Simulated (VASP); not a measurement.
A run of VASP 6.6.1:

File INCAR:

```
SYSTEM = CaMg
PREC = Accurate
ENCUT = 520
EDIFF = 1E-7
ISMEAR = 0
SIGMA = 0.1
LREAL = .FALSE.
LASPH = .TRUE.
NELM = 80
ALGO = Fast
ISIF = 2
LWAVE = .FALSE.
LCHARG = .FALSE.
GGA = PE
NBANDS = 20
```

KPOINTS

```
Automatic mesh
0
G
  10 6 6
  0 0 0
```

Contents of POSCAR:

```
CaMg
1.0
    3.7554897498     -0.1186814817     -0.0573097883
   -0.1867194191      6.2202431498     -0.2323826000
   -0.0929538894     -0.2395718800      6.3587168390
Ca Mg
2 2
Direct
   -0.0087199211      0.0203036314      0.0709317014
    0.5087199211      0.4796963686      0.9290682986
    0.4964504116      0.0126683840      0.5985740928
    0.0035495884      0.4873316160      0.4014259072
```

Potentials or basis: VASP PAW PBE potentials, release 64 (Ca_sv, Mg).

The run is started by

```console
$ cat potpaw_PBE.64/Ca_sv/POTCAR potpaw_PBE.64/Mg/POTCAR > POTCAR
$ mpirun -np 1 vasp_std > vasp.out
```

Hardware: 1 thread of AMD EPYC 9R45 (Zen 5), with other jobs on the host.

**Question.** Estimate the wall time of this run.

**Answer.** It took 9.3 min on 1 thread of AMD EPYC 9R45 (Zen 5) (shared host), peak memory 0.6 GiB. Counts: scf iterations 24, k points 184.
